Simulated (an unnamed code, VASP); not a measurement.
# CaSe: VASP beside the unnamed code, part 2 of 2

Wanted: the spread between two codes on one cell, functional and k mesh. The structure shown is the end of the unnamed-code relaxation below.

VASP 6.6.1 and the unnamed code.

So far: Set-up; the unnamed code: relaxation, HSE06.

**3. VASP: single point, HSE06**

Level of this step: HSE06; plane waves and PAW (Ca_sv, Se) (VASP).

The same cell, functional, mesh and smearing now go to VASP, with its own data sets.

Lines of VASP's logs that name or quote its potential files are left out.

The run reads the wave functions of an earlier VASP run, which isn't shown here.

Contents of INCAR:

```
SYSTEM = CaSe
PREC = Accurate
ENCUT = 400
EDIFF = 1E-06
NELM = 100
ISMEAR = 0
SIGMA = 0.02
LREAL = .FALSE.
ALGO = Normal
LHFCALC = .TRUE.
AEXX = 0.25
GGA = PE
HFSCREEN = 0.208
LASPH = .TRUE.
NBANDS = 14
PRECFOCK = Fast
LORBIT = 11
LWAVE = .FALSE.
LCHARG = .FALSE.
KPAR = 8
ISIF = 2
```

Contents of POSCAR:

```
CaSe
1.0
    0.0000000000      2.9712498484      2.9712498484
    2.9712498484      0.0000000000      2.9712498484
    2.9712498484      2.9712498484      0.0000000000
Ca Se
1 1
Direct
    0.0000000000      0.0000000000      0.0000000000
    0.5000000000      0.5000000000      0.5000000000
```

Contents of KPOINTS:

```
Automatic mesh
0
Gamma
6 6 6
0 0 0
```

Potentials, in the order of the species: Ca_sv and Se (PBE family, release 64).

On the command line:

```sh
$ mpirun -np 8 vasp_std
```

Numbers of over 12 decimals in the logs are rounded to 6 here.

The log of the run:

```text
[banner, memory and clock lines left out]
running    8 mpi-ranks, on    1 nodes
 distrk:  each k-point on    1 cores,    8 groups
 distr:  one band on    1 cores,    1 groups

 POSCAR found type information on POSCAR CaSe
 POSCAR found :  2 types and       2 ions
|                                                                             |
|           W    W    AA    RRRRR   N    N  II  N    N   GGGG   !!!           |
|           W    W   A  A   R    R  NN   N  II  NN   N  G    G  !!!           |
|           W    W  A    A  R    R  N N  N  II  N N  N  G       !!!           |
|           W WW W  AAAAAA  RRRRR   N  N N  II  N  N N  G  GGG   !            |
|           WW  WW  A    A  R   R   N   NN  II  N   NN  G    G                |
|           W    W  A    A  R    R  N    N  II  N    N   GGGG   !!!           |
|                                                                             |
|     For optimal performance we recommend to set                             |
|       NCORE = 2 up to number-of-cores-per-socket                            |
|     NCORE specifies how many cores store one orbital (NPAR=cpu/NCORE).      |
|     This setting can greatly improve the performance of VASP for DFT.       |
|     The default, NCORE=1 might be grossly inefficient on modern             |
|     multi-core architectures or massively parallel machines. Do your        |
|     Unfortunately you need to use the default for GW and RPA                |
|     calculations (for HF NCORE is supported but not extensively tested      |
|     yet).                                                                   |
|                                                                             |

 LDA part: xc-table for (Slater+PW92), standard interpolation
 found WAVECAR, reading the header
 POSCAR, INCAR and KPOINTS ok, starting setup
 FFT: planning ... GRIDC
 FFT: planning ... GRID_SOFT
 FFT: planning ... GRID
 reading WAVECAR
 the WAVECAR file was read successfully
 initial charge from wavefunction
 entering main loop
       N       E                     dE             d eps       ncg     rms          rms(c)
DAV:   1    -0.106888714312E+02   -0.10689E+02   -0.29815E-01   532   0.441E+00    0.175E+00
DAV:   2    -0.106902943582E+02   -0.14229E-02   -0.19403E-02   544   0.118E+00    0.116E+00
DAV:   3    -0.106880532170E+02    0.22411E-02   -0.22595E-03   568   0.428E-01    0.700E-01
DAV:   4    -0.106875680582E+02    0.48516E-03   -0.75154E-04   648   0.213E-01    0.407E-01
DAV:   5    -0.106874303951E+02    0.13766E-03   -0.13230E-04   630   0.839E-02    0.226E-01
DAV:   6    -0.106873785596E+02    0.51836E-04   -0.28986E-05   604   0.344E-02    0.122E-01
DAV:   7    -0.106873605976E+02    0.17962E-04   -0.87042E-06   572   0.192E-02    0.639E-02
DAV:   8    -0.106873549172E+02    0.56804E-05   -0.28808E-06   552   0.118E-02    0.327E-02
DAV:   9    -0.106873532779E+02    0.16392E-05   -0.91983E-07   380   0.741E-03    0.168E-02
DAV:  10    -0.106873529422E+02    0.33571E-06   -0.49483E-07   326   0.564E-03
   1 F= -.10687353E+02 E0= -.10687353E+02  d E =-.485904E-43
```

From OUTCAR (step 3):

```text
ion  position               nearest neighbor table
   1  0.000  0.000  0.000-   2 2.97   2 2.97   2 2.97   2 2.97   2 2.97   2 2.97
   2  0.500  0.500  0.500-   1 2.97   1 2.97   1 2.97   1 2.97   1 2.97   1 2.97

  LATTYP: Found a face centered cubic cell.
 ALAT       =     5.9424996968

 Subroutine GETGRP returns: Found 48 space group operations
 (whereof 48 operations were pure point group operations)

The static configuration has the point symmetry O_h .

 Found     16 irreducible k-points:

   k-points           NKPTS =     16   k-points in BZ     NKDIM =    216   number of bands    NBANDS=     14

   dimension x,y,z NGX =    28 NGY =   28 NGZ =   28
   dimension x,y,z NGXF=    56 NGYF=   56 NGZF=   56

   ENCUT  =  400.0 eV  29.40 Ry    5.42 a.u.   6.85  6.85  6.85*2*pi/ulx,y,z

   NELECT =      16.0000    total number of electrons

 k-points in reciprocal lattice and weights: Automatic mesh
   0.00000000  0.00000000  0.00000000       0.005
   0.16666667  0.00000000  0.00000000       0.037
   0.33333333  0.00000000  0.00000000       0.037
   0.50000000  0.00000000  0.00000000       0.019
   0.16666667  0.16666667  0.00000000       0.028
   0.33333333  0.16666667  0.00000000       0.111
   0.50000000  0.16666667  0.00000000       0.111
  -0.33333333  0.16666667  0.00000000       0.111
  -0.16666667  0.16666667  0.00000000       0.056
[...]
-0.33333333  0.33333333  0.16666667       0.111
  -0.33333333  0.50000000  0.16666667       0.056

  exchange ACFDT corr.  =         0.00000000  see jH, gK, PRB 81, 115126

 average (electrostatic) potential at core
       1 -41.4347       2 -50.4606

 E-fermi :   1.9681

 k-point     1 :       0.0000    0.0000    0.0000
  band No.  band energies     occupation
    ...
      4     -20.5958      2.00000
      5     -11.0764      2.00000
      6       1.7773      2.00000
      7       1.7773      2.00000
      8       1.7773      2.00000
      9       5.9901      0.00000
     10       6.7153      0.00000
     11       6.7153      0.00000
     12       6.7153      0.00000
     13       7.3479      0.00000
    ...

 k-point     2 :       0.1667    0.0000    0.0000
  band No.  band energies     occupation
    ...
      4     -20.5973      2.00000
      5     -10.8996      2.00000
      6       0.5544      2.00000
      7       1.3973      2.00000
      8       1.3973      2.00000
      9       6.4796      0.00000
     10       7.1138      0.00000
     11       7.1138      0.00000
     12       7.6129      0.00000
     13       8.0621      0.00000
    ...

 k-point     3 :       0.3333    0.0000    0.0000
  band No.  band energies     occupation
    ...
      4     -20.6002      2.00000
      5     -10.5156      2.00000
      6      -1.0787      2.00000
      7       0.8030      2.00000
      8       0.8030      2.00000
      9       6.7265      0.00000
     10       8.0578      0.00000
     11       8.0578      0.00000
     12       9.1339      0.00000
     13       9.6175      0.00000
    ...

  Total        0.0140074      0.0140074      0.0140074      0.0000000      0.0000000     -0.0000000
  in kB        0.4277789      0.4277789      0.4277789      0.0000000      0.0000000     -0.0000000
  external PRESSURE =       0.4277789 kB  Pullay stress =       0.0000000 kB

  energy-cutoff  :      400.00
  volume of cell :       52.46
      direct lattice vectors                 reciprocal lattice vectors
     0.000000000  2.971249848  2.971249848    -0.168279352  0.168279352  0.168279352
     2.971249848  0.000000000  2.971249848     0.168279352 -0.168279352  0.168279352
     2.971249848  2.971249848  0.000000000     0.168279352  0.168279352 -0.168279352

 POSITION                                       TOTAL-FORCE (eV/Angst)
 -----------------------------------------------------------------------------------
      0.00000      0.00000      0.00000        -0.000000      0.000000     -0.000000
      2.97125      2.97125      2.97125         0.000000      0.000000      0.000000
 -----------------------------------------------------------------------------------
    total drift:                                0.000000      0.000001      0.000001

  FREE ENERGIE OF THE ION-ELECTRON SYSTEM (eV)
  ---------------------------------------------------
  free  energy   TOTEN  =       -10.6873529422 eV

  energy  without entropy=      -10.6873529422  energy(sigma->0) =      -10.68735294

 total charge
# of ion       s       p       d       tot
------------------------------------------
    1        2.028   5.857   0.195   8.081
    2        1.440   2.546   0.004   3.990
--------------------------------------------------
tot          3.468   8.403   0.199  12.070

[... 3 further parts left out ...]
```

The run ends at a pressure of 0.04 GPa.

**4. Comparison**

Known differences besides the potentials themselves: exact exchange at q = 0 is treated differently, which shows on coarse meshes; VASP keeps PBE cores, the unnamed code makes them for the functional; the data sets hold 26 valence electrons in the unnamed code (on its default PAW (the set named soft_2) files) and 16 in VASP; the cutoff is 420 eV in the unnamed code and 400 eV in VASP; the unnamed code's pressure holds a Pulay correction, VASP's none; VASP takes a coarser grid for exact exchange (PRECFOCK = Fast). Total energies have different zeros and are not compared.

The two programs side by side:

| quantity | unnamed code | VASP | difference |
| --- | --- | --- | --- |
| pressure (GPa) | -0.01 | 0.04 | -0.05 |
| gap on the k mesh (eV) | 3.008 | 3.018 | -0.009 |

A gap on the mesh is an upper bound, since the band edges may lie between its points.

**5. What came out**

```
difference in gap on the k mesh (single point, HSE06) : -0.0091 eV
```

In words: The difference in gap on the k mesh is -0.0091 eV (single point, HSE06), within the 0.08 eV picked in this series as the mark of a large difference. The data sets hold unlike numbers of valence electrons (26 in the unnamed code and 16 in VASP), so part of the differences may come from the potentials. 1 further pair of this series is not shown here. How closely two codes agree says nothing of how well the functional describes the real material.

[Lines on the potential files, build, host, timing and source positions are cut from VASP's logs without a mark.]

[Logs are printed without paths, hosts, clocks, repeated set-up lines and the standing remarks that a program may print on its own settings, such as how far it seeks lower states.]

[Hosts, paths, dates, database ids (printed as entryN), source tags and the programs' standing remarks are cut or masked in the printed files.]

[VASP runs that did not converge can be left out without a line of their own.]
